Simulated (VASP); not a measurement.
# Te2Au (P-3m1) in VASP: notebook

Te2Au is run at these levels: r2SCAN; tasks: single point.

Program: VASP 6.6.1. These are calculated values, not measurements. Logs are shortened: lines on timing, memory, paths and dates and some standing lists are left out, and cuts for length are marked.

## (1) The cell of the first run

The structure is trigonal, space group P-3m1 (No. 164). Conventional cell: a = 4.078 Å, b = 4.078 Å, c = 5.000 Å, α = 90.00°, β = 90.00°, γ = 120.00°. Te (site symmetry 3m) has 3 Au at 2.77 Å and 6 Te at 3.13 to 3.76 Å within 3.8 Å. Within 3.7 Å of Au (site symmetry -3m) lie 6 Te at 2.77 Å.

## (2) Single point, r2SCAN

File POSCAR:

```
Te2Au
1.0
    4.0780000000      0.0000000000      0.0000000000
   -2.0390000000      3.5316515966      0.0000000000
    0.0000000000      0.0000000000      5.0000000000
Te Au
2 1
Direct
    0.6666666667      0.3333333333      0.2932000000
    0.3333333333      0.6666666667      0.7068000000
    0.0000000000      0.0000000000      0.0000000000
```

File INCAR.step1:

```
SYSTEM = Te2Au
ALGO = Normal
EDIFF = 1E-4
ENCUT = 520
GGA = PE
ISMEAR = 0
LASPH = .TRUE.
LCHARG = .FALSE.
LREAL = .FALSE.
LWAVE = .TRUE.
NBANDS = 18
NELM = 80
PREC = Accurate
SIGMA = 0.1
```

File INCAR.step2:

```
SYSTEM = Te2Au
ALGO = Normal
EDIFF = 1E-7
ENCUT = 520
ISIF = 2
ISMEAR = 0
ISTART = 1
LASPH = .TRUE.
LCHARG = .FALSE.
LMIXTAU = .TRUE.
LREAL = .FALSE.
LWAVE = .FALSE.
METAGGA = R2SCAN
NBANDS = 18
NELM = 80
PREC = Accurate
SIGMA = 0.1
```

File KPOINTS:

```
k-points
0
G
  6 6 4
  0 0 0
```

Potentials or basis: VASP PAW PBE potentials, release 64 (Te, Au).

Started as:

```console
> cat potpaw_PBE.64/Te/POTCAR potpaw_PBE.64/Au/POTCAR > POTCAR
> cp INCAR.step1 INCAR
> mpirun -np 1 vasp_std > vasp.out
> cp INCAR.step2 INCAR
> mpirun -np 1 vasp_std > vasp.out
```

OUTCAR:

```text
SYSTEM = Te2Au
   EDIFF = 1E-7
   ENCUT = 520
   ISIF = 2
   ISMEAR = 0
   ISTART = 1
   LASPH = .TRUE.
   LREAL = .FALSE.
   METAGGA = R2SCAN
   NELM = 80
   PREC = Accurate

 ion  position               nearest neighbor table
   1  0.667  0.333  0.293-   3 2.77   3 2.77   3 2.77   2 3.13   2 3.13   2 3.13
   2  0.333  0.667  0.707-   3 2.77   3 2.77   3 2.77   1 3.13   1 3.13   1 3.13
   3  0.000  0.000  0.000-   1 2.77   2 2.77   2 2.77   1 2.77   1 2.77   2 2.77

  LATTYP: Found a hexagonal cell.
 ALAT       =     4.0780000000
 C/A-ratio  =     1.2260912212

  Lattice vectors:

 A1 = (   4.0780000000,   0.0000000000,   0.0000000000)
 A2 = (  -2.0390000000,   3.5316515966,   0.0000000000)
 A3 = (   0.0000000000,   0.0000000000,   5.0000000000)

Analysis of symmetry for initial positions (statically):
=====================================================================
 Subroutine PRICEL returns:
 Original cell was already a primitive cell.

 Routine SETGRP: Setting up the symmetry group for a
 hexagonal supercell.

 Subroutine GETGRP returns: Found 12 space group operations
 (whereof 12 operations were pure point group operations)
 out of a pool of 24 trial point group operations.

The static configuration has the point symmetry D_3d.

Analysis of symmetry for dynamics (positions and initial velocities):
=====================================================================
 Subroutine PRICEL returns:
 Original cell was already a primitive cell.

 Routine SETGRP: Setting up the symmetry group for a
 hexagonal supercell.

 Subroutine GETGRP returns: Found 12 space group operations
 (whereof 12 operations were pure point group operations)
 out of a pool of 24 trial point group operations.

The dynamic configuration has the point symmetry D_3d.

 Subroutine INISYM returns: Found 12 space group operations
 (whereof 12 operations are pure point group operations),
 and found     1 'primitive' translations

----------------------------------------------------------------------------------------

                                     Primitive cell

  volume of cell :      72.0104

  direct lattice vectors                    reciprocal lattice vectors
     4.078000000  0.000000000  0.000000000     0.245218244  0.141576819  0.000000000
    -2.039000000  3.531651597  0.000000000     0.000000000  0.283153639  0.000000000
     0.000000000  0.000000000  5.000000000     0.000000000  0.000000000  0.200000000

  length of vectors
     4.078000000  4.078000000  5.000000000     0.283153639  0.283153639  0.200000000

  position of ions in fractional coordinates (direct lattice)
     0.666666667  0.333333333  0.293200000
     0.333333333  0.666666667  0.706800000
     0.000000000  0.000000000  0.000000000

  ion indices of the primitive-cell ions
   primitive index   ion index
                 1           1
                 2           2
                 3           3

----------------------------------------------------------------------------------------

 KPOINTS: k-points

Automatic generation of k-mesh.
 Grid dimensions read from file:
 generate k-points for:    6    6    4

 Generating k-lattice:

  Cartesian coordinates                     Fractional coordinates (reciprocal lattice)
     0.040869707  0.023596137  0.000000000     0.166666667  0.000000000  0.000000000
     0.000000000  0.047192273  0.000000000     0.000000000  0.166666667  0.000000000
     0.000000000  0.000000000  0.050000000     0.000000000  0.000000000  0.250000000

  Length of vectors
     0.047192273  0.047192273  0.050000000

  Shift w.r.t. Gamma in fractional coordinates (k-lattice)
     0.000000000  0.000000000  0.000000000

 Subroutine IBZKPT returns following result:
 ===========================================

 Found     24 irreducible k-points:

 Following reciprocal coordinates:
            Coordinates               Weight
  0.000000  0.000000  0.000000      1.000000
  0.166667  0.000000  0.000000      6.000000
  0.333333 -0.000000  0.000000      6.000000
  0.500000  0.000000  0.000000      3.000000
  0.166667  0.166667  0.000000      6.000000
  0.333333  0.166667  0.000000     12.000000
[... 16 lines left out ...]
  0.333333  0.166667  0.500000     12.000000
  0.333333  0.333333  0.500000      2.000000
   k-points           NKPTS =     24   k-points in BZ     NKDIM =     24   number of bands    NBANDS=     18
   number of dos      NEDOS =    301   number of ions     NIONS =      3
   total plane-waves  NPLWV =  36000
   dimension x,y,z NGX =    30 NGY =   30 NGZ =   40
   dimension x,y,z NGXF=    60 NGYF=   60 NGZF=   80
   ions per type =               2   1
   NGX,Y,Z   is equivalent  to a cutoff of  12.23, 12.23, 13.30 a.u.
   NGXF,Y,Z  is equivalent  to a cutoff of  24.46, 24.46, 26.60 a.u.
 SYSTEM =  Te2Au
   PREC   = accura    normal or accurate (medium, high low for compatibility)
   ISTART =      1    job   : 0-new  1-cont  2-samecut
[... 26 lines left out ...]
     AMIX     =   0.40;   BMIX     =  1.00
     AMIX_MAG =   1.60;   BMIX_MAG =  1.00
  volume/ion in A,a.u.               =      24.00       161.98
  Fermi-wavevector in a.u.,A,eV,Ry     =   1.119058  2.114712 17.038437  1.252290
  Thomas-Fermi vector in A             =   2.255694
   LORBIT       =      0    0 simple, 1 ext, 2 COOP (PROOUT), +10 PAW based schemes
   METAGGA = R2SCAN    functional components
   LHFCALC =     F    Hartree Fock is set to
   AEXX    =    0.0000 exact exchange contribution
   IVDW    =     0    specifies the selected vdW correction
   LEPSILON=     F    determine dielectric tensor
   LRPA    =     F    only Hartree local field effects (RPA)
 non-spin polarized calculation
 Gauss-broadening in eV      SIGMA  =   0.10
  energy-cutoff  :      520.00
  volume of cell :       72.01
 maximum number of plane-waves:      1986
   NGX = 15   NGY = 15   NGZ = 19

 number of electron      22.9999999 magnetization

 Free energy of the ion-electron system (eV)
  ---------------------------------------------------
  ext. energy  EPLUGINS =         0.00000000
  ---------------------------------------------------
  free energy    TOTEN  =      -101.47225258 eV

  energy without entropy =     -101.46448248  energy(sigma->0) =     -101.46836753

 E-fermi :   8.7350     XC(G=0): -11.3083

 val. band max:        8.7160627867   @ k =   0.1667   0.1667   0.0000
 cond. band min:       8.7926379133   @ k =   0.1667   0.1667   0.5000
 fundamental gap:      0.0765751266
 Fermi energy:         8.7349897283

 k-point     1 :       0.0000    0.0000    0.0000
  band No.  band energies     occupation
      1      -5.9617      2.00000
      2      -1.7094      2.00000
      3       1.5047      2.00000
      4       2.3067      2.00000
      5       2.3067      2.00000
      6       3.6340      2.00000
[... 10 lines left out ...]
     17      15.0367      0.00000
     18      18.2349      0.00000

 k-point     2 :       0.1667    0.0000    0.0000
  band No.  band energies     occupation
      1      -5.6609      2.00000
      2      -1.9748      2.00000
      3       1.8367      2.00000
      4       2.4330      2.00000
      5       2.6935      2.00000
      6       3.5186      2.00000
[... 10 lines left out ...]
     17      15.2670      0.00000
     18      16.3314      0.00000

 k-point     3 :       0.3333   -0.0000    0.0000
  band No.  band energies     occupation
      1      -4.8342      2.00000
      2      -2.6048      2.00000
      3       2.3666      2.00000
      4       2.6484      2.00000
      5       2.6890      2.00000
      6       3.5341      2.00000
[... 10 lines left out ...]
     17      15.1767      0.00000
     18      16.5654      0.00000

 k-point     4 :       0.5000    0.0000    0.0000
  band No.  band energies     occupation
      1      -3.9918      2.00000
      2      -3.2915      2.00000
      3       1.5885      2.00000
      4       2.7887      2.00000
      5       3.0703      2.00000
      6       3.8741      2.00000
[... 375 lines left out ...]
      4       2.1130      2.00000
      5       3.1618      2.00000
      6       3.2449      2.00000
[... 10 lines left out ...]
     17      15.9463      0.00000
     18      17.2738      0.00000

 k-point    23 :       0.3333    0.1667    0.5000
  band No.  band energies     occupation
      1      -3.8709      2.00000
      2      -3.0919      2.00000
      3       1.5935      2.00000
      4       2.0929      2.00000
      5       2.7902      2.00000
      6       3.6075      2.00000
[... 10 lines left out ...]
     17      16.6791      0.00000
     18      17.5771      0.00000

 k-point    24 :       0.3333    0.3333    0.5000
  band No.  band energies     occupation
      1      -3.3754      2.00000
      2      -3.3754      2.00000
      3       2.1837      2.00000
      4       2.1837      2.00000
      5       2.9357      2.00000
      6       3.6474      2.00000
[... 10 lines left out ...]
     17      15.8366      0.00000
     18      17.5668      0.00000

------------------------ aborting loop because EDIFF is reached ----------------------------------------

  FORCE on cell =-STRESS in cart. coord.  units (eV):
  Direction    XX          YY          ZZ          XY          YZ          ZX
  --------------------------------------------------------------------------------------
  -------------------------------------------------------------------------------------
  Total        3.5318076      3.5318076      3.5347378      0.0000000      0.0000000      0.0000000
  in kB       78.5800929     78.5800929     78.6452871      0.0000000      0.0000000      0.0000000
  external PRESSURE =      78.6018243 kB  Pullay stress =       0.0000000 kB

 VOLUME and BASIS-vectors are now :
 -----------------------------------------------------------------------------
  energy-cutoff  :      520.00
  volume of cell :       72.01
      direct lattice vectors                 reciprocal lattice vectors
     4.078000000  0.000000000  0.000000000     0.245218244  0.141576819  0.000000000
    -2.039000000  3.531651597  0.000000000     0.000000000  0.283153639  0.000000000
     0.000000000  0.000000000  5.000000000     0.000000000  0.000000000  0.200000000

 POSITION                                       TOTAL-FORCE (eV/Angst)
 -----------------------------------------------------------------------------------
      2.03900      1.17722      1.46600         0.000000     -0.000000      0.040987
     -0.00000      2.35443      3.53400        -0.000000      0.000000     -0.040987
      0.00000      0.00000      0.00000         0.000000      0.000000      0.000000
 -----------------------------------------------------------------------------------
    total drift:                                0.000000     -0.000000      0.000000

  FREE ENERGIE OF THE ION-ELECTRON SYSTEM (eV)
  ---------------------------------------------------
  free  energy   TOTEN  =      -101.4722525795 eV

  energy  without entropy=     -101.4644824797  energy(sigma->0) =     -101.46836753
```

Run time: 93 s. Hardware: 1 thread of Intel Xeon 6975P-C (Granite Rapids), shared host; peak memory 0.21 GiB.

Results:

```
Free energy            : -101.4723 eV
Pressure               : 7.9 GPa
Largest force          : 0.041 eV/Å
Band gap on the k mesh : zero (an odd number of electrons rules out a gap without spin polarisation)
```

Forces on the atoms (eV/Å):
```
Te   0.000  0.000  0.041
Te   0.000  0.000 -0.041
Au   0.000  0.000  0.000
```

Caveat: the cell stands under pressure; the PAW data sets were made with another functional, which shifts forces and pressure a little; spin-orbit coupling is left out, which moves the levels of the heavy elements; an odd number of electrons without spin polarisation forces a metal; a magnetic or distorted state may lie lower.

## (3) Single point, r2SCAN (23.07 Å³/atom)

This run uses another cell than the first one, of 23.07 Å³/atom.

File POSCAR:

```
Te2Au
1.0
    4.0319796224      0.0000000000      0.0000000000
   -2.0159898112      3.4917967805      0.0000000000
    0.0000000000      0.0000000000      4.9159968797
Te Au
2 1
Direct
    0.6666666667      0.3333333333      0.2955380920
    0.3333333333      0.6666666667      0.7044619080
    0.0000000000      0.0000000000      0.0000000000
```

File INCAR.step1:

```
SYSTEM = Te2Au
ALGO     = Normal         ! electronic algorithm
EDIFF    = 1E-4           ! SCF threshold, eV
ENCUT    = 520            ! plane-wave cutoff, eV
GGA      = PE             ! functional
ISMEAR   = 0              ! smearing method
LASPH    = .True.         ! aspherical terms in the spheres
LCHARG   = .False.        ! write CHGCAR
LREAL    = .False.        ! projectors in reciprocal space
LWAVE    = .True.         ! write WAVECAR
NBANDS   = 18             ! bands
NELM     = 100            ! most SCF steps
PREC     = Accurate       ! precision mode
SIGMA    = 0.1            ! smearing width, eV
```

File INCAR.step2:

```
SYSTEM = Te2Au
ALGO     = Normal         ! electronic algorithm
EDIFF    = 1E-7           ! SCF threshold, eV
ENCUT    = 520            ! plane-wave cutoff, eV
ISIF     = 2              ! what is computed and relaxed
ISMEAR   = 0              ! smearing method
ISTART   = 1            
LASPH    = .True.         ! aspherical terms in the spheres
LCHARG   = .False.        ! write CHGCAR
LMIXTAU  = .True.       
LREAL    = .False.        ! projectors in reciprocal space
LWAVE    = .False.        ! write WAVECAR
METAGGA  = R2SCAN         ! meta-GGA
NBANDS   = 18             ! bands
NELM     = 100            ! most SCF steps
PREC     = Accurate       ! precision mode
SIGMA    = 0.1            ! smearing width, eV
```

File KPOINTS:

```
k-points
0
Gamma
  12 12 8
  0 0 0
```

Potentials or basis: VASP PAW PBE potentials, release 64 (Te, Au).

Started as:

```console
> cat potpaw_PBE.64/Te/POTCAR potpaw_PBE.64/Au/POTCAR > POTCAR
> cp INCAR.step1 INCAR
> mpirun -np 1 vasp_std > vasp.out
> cp INCAR.step2 INCAR
> mpirun -np 1 vasp_std > vasp.out
```

Run time: 6 min. Hardware: 1 thread of Intel Xeon 6975P-C (Granite Rapids), shared host; peak memory 0.31 GiB.

It converged, with:

* Free energy: -101.2758 eV
* Pressure: 13.0 GPa
* Largest force: 0.006 eV/Å
* Band gap on the k mesh: zero (an odd number of electrons rules out a gap without spin polarisation)

Forces on the atoms (eV/Å):
```
Te   0.000  0.000 -0.006
Te   0.000  0.000  0.006
Au   0.000  0.000  0.000
```

Levels at points of the mesh, in eV from the Fermi level:
| k point | band 7 | band 8 | band 9 | band 10 | band 11 | band 12 | band 13 | band 14 | band 15 | band 16 |
| --- | --- | --- | --- | --- | --- | --- | --- | --- | --- | --- |
| (0.00, 0.00, 0.00) | -5.38 | -4.32 | -0.65 | -0.65 | -0.58 | -0.58 | 1.09 | 3.58 | 4.00 | 6.23 |
| (0.50, 0.00, 0.00) | -5.01 | -4.40 | -4.29 | -4.01 | -2.94 | -1.19 | 2.45 | 4.04 | 5.01 | 5.63 |
| (0.00, 0.00, 0.50) | -5.42 | -2.42 | -2.12 | -2.12 | -1.80 | 1.65 | 1.65 | 4.47 | 4.83 | 4.83 |
| (0.50, 0.00, 0.50) | -5.14 | -5.08 | -4.82 | -1.96 | -1.36 | -0.83 | 0.67 | 4.89 | 5.09 | 7.07 |

Caveat: the cell stands under pressure; the PAW data sets were made with another functional, which shifts forces and pressure a little; spin-orbit coupling is left out, which moves the levels of the heavy elements; an odd number of electrons without spin polarisation forces a metal; a magnetic or distorted state may lie lower.

## (4) Single point, r2SCAN (23.86 Å³/atom)

This run uses another cell than the first one, of 23.86 Å³/atom.

File POSCAR:

```
Te2Au
1.0
    4.0727477360      0.0000000000      0.0000000000
   -2.0363738680      3.5271030026      0.0000000000
    0.0000000000      0.0000000000      4.9823238583
Te Au
2 1
Direct
    0.6666666667      0.3333333333      0.2938650133
    0.3333333333      0.6666666667      0.7061349867
    0.0000000000      0.0000000000      0.0000000000
```

File INCAR.step1:

```
SYSTEM = Te2Au
PREC     = Accurate       ! precision mode
ENCUT    = 520            ! plane-wave cutoff, eV
ISMEAR   = 0              ! smearing method
SIGMA    = 0.1            ! smearing width, eV
LREAL    = .FALSE.        ! projectors in reciprocal space
LASPH    = .TRUE.         ! aspherical terms in the spheres
NELM     = 80             ! most SCF steps
NBANDS   = 18             ! bands
GGA      = PE             ! functional
ALGO     = Normal         ! electronic algorithm
EDIFF    = 1E-4           ! SCF threshold, eV
LWAVE    = .TRUE.         ! write WAVECAR
LCHARG   = .FALSE.        ! write CHGCAR
```

File INCAR.step2:

```
SYSTEM = Te2Au
PREC     = Accurate       ! precision mode
ENCUT    = 520            ! plane-wave cutoff, eV
EDIFF    = 1E-7           ! SCF threshold, eV
ISMEAR   = 0              ! smearing method
SIGMA    = 0.1            ! smearing width, eV
LREAL    = .FALSE.        ! projectors in reciprocal space
LASPH    = .TRUE.         ! aspherical terms in the spheres
NELM     = 80             ! most SCF steps
ALGO     = Normal         ! electronic algorithm
ISIF     = 2              ! what is computed and relaxed
LWAVE    = .FALSE.        ! write WAVECAR
LCHARG   = .TRUE.         ! write CHGCAR
METAGGA  = R2SCAN         ! meta-GGA
LMIXTAU  = .TRUE.       
LELF     = .TRUE.         ! ELF
LVHAR    = .TRUE.       
NBANDS   = 18             ! bands
ISTART   = 1
```

File KPOINTS:

```
regular mesh
0
G
  12 12 8
  0 0 0
```

Started as:

```console
> cat potpaw_PBE.64/Te/POTCAR potpaw_PBE.64/Au/POTCAR > POTCAR
> cp INCAR.step1 INCAR
> mpirun -np 1 vasp_std > vasp.out
> cp INCAR.step2 INCAR
> mpirun -np 1 vasp_std > vasp.out
```

Run time: 4.4 min. Hardware: 1 thread of Intel Xeon 6975P-C (Granite Rapids), shared host; peak memory 0.31 GiB.

It converged, with:

| Property | Result |
| --- | --- |
| Free energy | -101.4355 eV |
| Pressure | 8.8 GPa |
| Band gap on the k mesh | zero (an odd number of electrons rules out a gap without spin polarisation) |

Forces in eV/Å, atoms in the order of the input:
```
Te   0.000  0.000 -0.003
Te   0.000  0.000  0.003
Au   0.000  0.000  0.000
```

Levels at points of the mesh, in eV from the Fermi level:
```tsv
k point	band 9	band 10	band 11	band 12	band 13	band 14
(0.00, 0.00, 0.00)	-0.57	-0.57	-0.54	-0.54	1.13	3.58
(0.50, 0.00, 0.00)	-4.07	-3.93	-2.85	-1.14	2.32	4.05
(0.00, 0.00, 0.50)	-1.98	-1.98	-1.87	1.58	1.58	4.49
(0.50, 0.00, 0.50)	-4.67	-1.89	-1.25	-0.76	0.60	4.68
```

Caveat: the cell stands under pressure; the PAW data sets were made with another functional, which shifts forces and pressure a little; spin-orbit coupling is left out, which moves the levels of the heavy elements; an odd number of electrons without spin polarisation forces a metal; a magnetic or distorted state may lie lower.

## (5) The runs side by side

```csv
cell,k mesh,gap on the mesh (eV),pressure (GPa),largest force (eV/Å)
"a = 4.078, b = 4.078, c = 5.000 Å, angles 90.0, 90.0, 120.0°, 3 atoms, atomic positions A",6 × 6 × 4,none,7.9,0.04
"a = 4.032, b = 4.032, c = 4.916 Å, angles 90.0, 90.0, 120.0°, 3 atoms, atomic positions B",12 × 12 × 8,none,13.0,0.01
"a = 4.073, b = 4.073, c = 4.982 Å, angles 90.0, 90.0, 120.0°, 3 atoms, atomic positions C",12 × 12 × 8,none,8.8,-
```

Alike in all rows: task single point; level r2SCAN; potentials or basis VASP PAW PBE potentials, release 64 (Te, Au); no spin polarisation; cutoff (eV) 520; smearing gaussian 0.1 eV.

Caveats: the cell stands under pressure; the PAW data sets were made with another functional, which shifts forces and pressure a little; spin-orbit coupling is left out, which moves the levels of the heavy elements; an odd number of electrons without spin polarisation forces a metal; a magnetic or distorted state may lie lower.

Absolute energies hang on the potentials; compare differences alone.

The gap in the log of VASP goes by the Fermi energy; the results here count the filled bands.